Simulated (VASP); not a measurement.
# YbSi2Au2 (I4/mmm) in VASP: single point with r2SCAN

Aim: the single point of YbSi2Au2 with r2SCAN.

Everything below comes from runs of VASP 6.6.1. Logs are shortened: lines on timing, memory, paths and dates and some standing lists are left out, and cuts for length are marked.

## (1) The cell of the first run

Symmetry: I4/mmm, No. 139, tetragonal system. Conventional cell: a = 4.328 Å, b = 4.328 Å, c = 10.145 Å, α = 90.00°, β = 90.00°, γ = 90.00°. Au (site symmetry -4m2) has 4 Si at 2.51 Å and 4 Au at 3.06 Å within 3.3 Å. Within 4.4 Å of Yb (site symmetry 4/mmm) lie 10 Si at 3.31 to 3.80 Å and 8 Au at 3.33 Å and 4 Yb at 4.33 Å. Si (site symmetry 4mm) has 4 Au at 2.51 Å and 1 Si at 2.54 Å within 3.3 Å.

## (2) Single point, r2SCAN

File POSCAR:

```
YbSi2Au2
1.0
    0.0000000000      4.3277310000      0.0000000000
    4.3277310000      0.0000000000      0.0000000000
    2.1638660000      2.1638660000     -5.0727430000
Au Yb Si
2 1 2
Direct
    0.7500000000      0.2500000000      0.5000000000
    0.2500000000      0.7500000000      0.5000000000
    0.0000000000      0.0000000000      0.0000000000
    0.3750000000      0.3750000000      0.2500000000
    0.6250000000      0.6250000000      0.7500000000
```

File INCAR.step1:

```
PREC = Accurate
ENCUT = 520
ISMEAR = 0
SIGMA = 0.1663
LREAL = False
LASPH = True
NELM = 100
NBANDS = 35
GGA = PE
ALGO = Normal
EDIFF = 1E-4
LWAVE = True
LCHARG = False
```

File INCAR.step2:

```
PREC = Accurate
ENCUT = 520
EDIFF = 1E-6
ISMEAR = 0
SIGMA = 0.1663
LREAL = False
LASPH = True
NELM = 100
ALGO = Normal
ISIF = 2
LWAVE = False
LCHARG = False
METAGGA = R2SCAN
LMIXTAU = True
NBANDS = 35
ISTART = 1
```

File KPOINTS:

```
Automatic mesh
0
Gamma
  6 6 6
```

Potentials or basis: VASP PAW PBE potentials, release 64 (Au, Yb, Si).

Launch:

```sh
$ cat potpaw_PBE.64/Au/POTCAR potpaw_PBE.64/Yb/POTCAR potpaw_PBE.64/Si/POTCAR > POTCAR
$ cp INCAR.step1 INCAR
$ mpirun -np 1 vasp_std > vasp.out
$ cp INCAR.step2 INCAR
$ mpirun -np 1 vasp_std > vasp.out
```

OUTCAR:

```text
PREC = Accurate
   ENCUT = 520
   EDIFF = 1E-6
   ISMEAR = 0
   LREAL = False
   LASPH = True
   NELM = 100
   ISIF = 2
   METAGGA = R2SCAN
   ISTART = 1

 ion  position               nearest neighbor table
   1  0.750  0.250  0.500-   4 2.51   5 2.51   5 2.51   4 2.51   2 3.06   2 3.06   2 3.06   2 3.06
                             3 3.33   3 3.33   3 3.33   3 3.33
   2  0.250  0.750  0.500-   4 2.51   5 2.51   5 2.51   4 2.51   1 3.06   1 3.06   1 3.06   1 3.06
                             3 3.33   3 3.33   3 3.33   3 3.33
   3  0.000  0.000  0.000-   5 3.31   4 3.31   5 3.31   4 3.31   4 3.31   5 3.31   5 3.31   4 3.31
                             1 3.33   2 3.33   2 3.33   1 3.33   2 3.33   1 3.33   2 3.33   1 3.33
   4  0.375  0.375  0.250-   2 2.51   1 2.51   1 2.51   2 2.51   5 2.54   3 3.31   3 3.31   3 3.31
                             3 3.31
   5  0.625  0.625  0.750-   2 2.51   1 2.51   1 2.51   2 2.51   4 2.54   3 3.31   3 3.31   3 3.31
                             3 3.31

  LATTYP: Found a body centered tetragonal cell.
 ALAT       =     4.3277310000
 C/A-ratio  =     2.3442968151

  Lattice vectors:

 A1 = (  -2.1638660000,   2.1638650000,   5.0727430000)
 A2 = (   2.1638650000,  -2.1638660000,   5.0727430000)
 A3 = (   2.1638660000,   2.1638660000,  -5.0727430000)

Analysis of symmetry for initial positions (statically):
=====================================================================
 Subroutine PRICEL returns:
 Original cell was already a primitive cell.

 Routine SETGRP: Setting up the symmetry group for a
 body centered tetragonal supercell.

 Subroutine GETGRP returns: Found 16 space group operations
 (whereof 16 operations were pure point group operations)
 out of a pool of 16 trial point group operations.

The static configuration has the point symmetry D_4h.

Analysis of symmetry for dynamics (positions and initial velocities):
=====================================================================
 Subroutine PRICEL returns:
 Original cell was already a primitive cell.

 Routine SETGRP: Setting up the symmetry group for a
 body centered tetragonal supercell.

 Subroutine GETGRP returns: Found 16 space group operations
 (whereof 16 operations were pure point group operations)
 out of a pool of 16 trial point group operations.

The dynamic configuration has the point symmetry D_4h.

 Subroutine INISYM returns: Found 16 space group operations
 (whereof 16 operations are pure point group operations),
 and found     1 'primitive' translations

----------------------------------------------------------------------------------------

                                     Primitive cell

  volume of cell :      95.0087

  direct lattice vectors                    reciprocal lattice vectors
     0.000000000  4.327731000  0.000000000     0.000000000  0.231067966  0.098566025
     4.327731000  0.000000000  0.000000000     0.231067966  0.000000000  0.098566025
     2.163866000  2.163866000 -5.072743000     0.000000000  0.000000000 -0.197132005

  length of vectors
     4.327731000  4.327731000  5.924301957     0.251212393  0.251212393  0.197132005

  position of ions in fractional coordinates (direct lattice)
     0.750000000  0.250000000  0.500000000
     0.250000000  0.750000000  0.500000000
     0.000000000  0.000000000  0.000000000
     0.375000000  0.375000000  0.250000000
     0.625000000  0.625000000  0.750000000

  ion indices of the primitive-cell ions
   primitive index   ion index
                 1           1
                 2           2
                 3           3
                 4           4
                 5           5

----------------------------------------------------------------------------------------

 KPOINTS: Automatic mesh

Automatic generation of k-mesh.
 Grid dimensions read from file:
 generate k-points for:    6    6    6

 Generating k-lattice:

  Cartesian coordinates                     Fractional coordinates (reciprocal lattice)
     0.000000000  0.038511328  0.016427671     0.166666667  0.000000000  0.000000000
     0.038511328  0.000000000  0.016427671     0.000000000  0.166666667  0.000000000
     0.000000000  0.000000000 -0.032855334     0.000000000  0.000000000  0.166666667

  Length of vectors
     0.041868732  0.041868732  0.032855334

  Shift w.r.t. Gamma in fractional coordinates (k-lattice)
     0.000000000  0.000000000  0.000000000

 Subroutine IBZKPT returns following result:
 ===========================================

 Found     30 irreducible k-points:

 Following reciprocal coordinates:
            Coordinates               Weight
  0.000000  0.000000  0.000000      1.000000
  0.166667  0.000000  0.000000      8.000000
  0.333333  0.000000 -0.000000      8.000000
  0.500000  0.000000  0.000000      4.000000
  0.166667  0.166667  0.000000      8.000000
  0.333333  0.166667 -0.000000     16.000000
[... 16 lines left out ...]
 -0.333333 -0.333333  0.166667      4.000000
 -0.166667 -0.333333  0.166667     16.000000
 [... further k-points ...]
   k-points           NKPTS =     30   k-points in BZ     NKDIM =     30   number of bands    NBANDS=     35
   number of dos      NEDOS =    301   number of ions     NIONS =      5
   total plane-waves  NPLWV =  49152
   dimension x,y,z NGX =    32 NGY =   32 NGZ =   48
   dimension x,y,z NGXF=    64 NGYF=   64 NGZF=   96
   ions per type =               2   1   2
   NGX,Y,Z   is equivalent  to a cutoff of  12.29, 12.29, 13.47 a.u.
   NGXF,Y,Z  is equivalent  to a cutoff of  24.59, 24.59, 26.94 a.u.
 SYSTEM =  unknown system
   PREC   = accura    normal or accurate (medium, high low for compatibility)
   ISTART =      1    job   : 0-new  1-cont  2-samecut
   ICHARG =      0    charge: 1-file 2-atom 10-const
   ISPIN  =      1    spin polarized calculation?
   LNONCOLLINEAR =      F non collinear calculations
   LSORBIT =      F    spin-orbit coupling
   LASPH  =      T    aspherical Exc in radial PAW
   ENCUT  =  520.0 eV  38.22 Ry    6.18 a.u.   8.05  8.05 11.02*2*pi/ulx,y,z
   NELM   =    100;   NELMIN=  2; NELMDL=  0     # of ELM steps
   EDIFF  = 0.1E-05   stopping-criterion for ELM
   LREAL  =      F    real-space projection
   EDIFFG = 0.1E-04   stopping-criterion for IOM
   NSW    =      0    number of steps for IOM
   IBRION =     -1    ionic relax: 0-MD 1-quasi-New 2-CG
   NFREE  =      0    steps in history (QN), initial steepest desc. (CG)
   ISIF   =      2    stress and relaxation
   ISYM   =      2    0-nonsym 1-usesym 2-fastsym
   POTIM  = 0.5000    time-step for ionic-motion
   TEBEG  =    0.0;   TEEND  =   0.0 temperature during run
   PSTRESS=    0.0 pullay stress
   NELECT =      54.0000    total number of electrons
   NUPDOWN=      -1.0000    fix difference up-down
   EMIN   =  10.00;   EMAX   =-10.00  energy-range for DOS
   EFERMI =   0.00;   METHOD = LEGACY
   ISMEAR =     0;   SIGMA  =   0.17  broadening in eV -4-tet -1-fermi 0-gaus
   EFERMI_NEDOS =   21; number of points for ismear=-14 and -15
   IALGO  =     38    algorithm
   IMIX   =      4    mixing-type and parameters
     AMIX     =   0.40;   BMIX     =  1.00
     AMIX_MAG =   1.60;   BMIX_MAG =  1.00
  volume/ion in A,a.u.               =      19.00       128.23
  Fermi-wavevector in a.u.,A,eV,Ry     =   1.356079  2.562618 25.020433  1.838950
  Thomas-Fermi vector in A             =   2.483112
   LORBIT       =      0    0 simple, 1 ext, 2 COOP (PROOUT), +10 PAW based schemes
   METAGGA = R2SCAN    functional components
   LHFCALC =     F    Hartree Fock is set to
   AEXX    =    0.0000 exact exchange contribution
   IVDW    =     0    specifies the selected vdW correction
   LEPSILON=     F    determine dielectric tensor
   LRPA    =     F    only Hartree local field effects (RPA)
 non-spin polarized calculation
 Gauss-broadening in eV      SIGMA  =   0.17
  energy-cutoff  :      520.00
  volume of cell :       95.01
 maximum number of plane-waves:      2578
   NGX = 17   NGY = 17   NGZ = 23

 number of electron      54.0000002 magnetization

 Free energy of the ion-electron system (eV)
  ---------------------------------------------------
  ext. energy  EPLUGINS =         0.00000000
  ---------------------------------------------------
  free energy    TOTEN  =      -156.82749196 eV

  energy without entropy =     -156.78145354  energy(sigma->0) =     -156.80447275

 E-fermi :   7.2138     XC(G=0): -12.0792

 val. band max:        7.2112000514   @ k =   0.0000   0.0000   0.1667
 cond. band min:       7.2433862670   @ k =   0.0000   0.0000   0.5000
 fundamental gap:      0.0321862156
 Fermi energy:         7.2137960728

 k-point     1 :       0.0000    0.0000    0.0000
  band No.  band energies     occupation
      1     -46.0645      2.00000
      2     -17.7852      2.00000
      3     -17.7492      2.00000
      4     -17.7492      2.00000
      5      -4.8560      2.00000
      6      -2.1580      2.00000
[... 27 lines left out ...]
     34      12.0585      0.00000
     35      13.4095      0.00000

 k-point     2 :       0.1667    0.0000    0.0000
  band No.  band energies     occupation
      1     -46.0643      2.00000
      2     -17.7848      2.00000
      3     -17.7594      2.00000
      4     -17.7480      2.00000
      5      -4.5832      2.00000
      6      -2.1205      2.00000
[... 27 lines left out ...]
     34      12.2886      0.00000
     35      12.9145      0.00000

 k-point     3 :       0.3333    0.0000   -0.0000
  band No.  band energies     occupation
      1     -46.0641      2.00000
      2     -17.7844      2.00000
      3     -17.7795      2.00000
      4     -17.7457      2.00000
      5      -3.8675      2.00000
      6      -2.1588      2.00000
[... 27 lines left out ...]
     34      12.3600      0.00000
     35      13.0718      0.00000
[... 723 lines left out ...]
 k-point    23 :      -0.3333   -0.3333    0.1667
  band No.  band energies     occupation
      1     -46.0636      2.00000
      2     -17.7823      2.00000
      3     -17.7751      2.00000
      4     -17.7741      2.00000
      5      -2.8511      2.00000
      6      -2.4046      2.00000
[... 27 lines left out ...]
     34      12.6952      0.00000
     35      13.0725      0.00000

 k-point    24 :      -0.1667   -0.3333    0.1667
  band No.  band energies     occupation
      1     -46.0639      2.00000
      2     -17.7852      2.00000
      3     -17.7778      2.00000
      4     -17.7552      2.00000
      5      -3.1726      2.00000
      6      -2.6955      2.00000
[... 27 lines left out ...]
     34      12.2825      0.00000
     35      12.6359      0.00000

 [... further k-points ...]
[... 5 lines left out ...]
  --------------------------------------------------------------------------------------
  -------------------------------------------------------------------------------------
  Total       -0.2267435     -0.2267435     -3.8192119     -0.0000000      0.0000004      0.0000004
  in kB       -3.8236847     -3.8236847    -64.4052039     -0.0000000      0.0000063      0.0000063
  external PRESSURE =     -24.0175244 kB  Pullay stress =       0.0000000 kB

 VOLUME and BASIS-vectors are now :
 -----------------------------------------------------------------------------
  energy-cutoff  :      520.00
  volume of cell :       95.01
      direct lattice vectors                 reciprocal lattice vectors
     0.000000000  4.327731000  0.000000000     0.000000000  0.231067966  0.098566025
     4.327731000  0.000000000  0.000000000     0.231067966  0.000000000  0.098566025
     2.163866000  2.163866000 -5.072743000     0.000000000  0.000000000 -0.197132005

 POSITION                                       TOTAL-FORCE (eV/Angst)
 -----------------------------------------------------------------------------------
      2.16387      4.32773     -2.53637        -0.000000      0.000000      0.000000
      4.32773      2.16387     -2.53637         0.000000     -0.000000      0.000000
      0.00000      0.00000      0.00000        -0.000000      0.000000      0.000000
      2.16387      2.16387     -1.26819        -0.000000     -0.000000      1.678744
      4.32773      4.32773     -3.80456         0.000000      0.000000     -1.678744
 -----------------------------------------------------------------------------------
    total drift:                                0.000000     -0.000000     -0.000000

  FREE ENERGIE OF THE ION-ELECTRON SYSTEM (eV)
  ---------------------------------------------------
  free  energy   TOTEN  =      -156.8274919603 eV

  energy  without entropy=     -156.7814535382  energy(sigma->0) =     -156.80447275
```

It took 5.1 min on 1 thread of Intel Xeon 6975P-C (Granite Rapids), shared host; peak memory 0.31 GiB.

What came out:

* Free energy: -156.8275 eV
* Pressure: -2.4 GPa
* Largest force: 1.679 eV/Å
* Band gap on the k mesh: zero (band 27 reaches 8.51 eV, above the bottom of band 28 at 6.90 eV)

Forces on the atoms (eV/Å):
```
Au   0.000  0.000  0.000
Au   0.000  0.000  0.000
Yb   0.000  0.000  0.000
Si   0.000  0.000  1.679
Si   0.000  0.000 -1.679
```

Caveat: the PAW data sets were made with another functional, which shifts forces and pressure a little; spin-orbit coupling is left out, which moves the levels of the heavy elements; without U or exact exchange the f levels are misplaced, which can shift volumes.
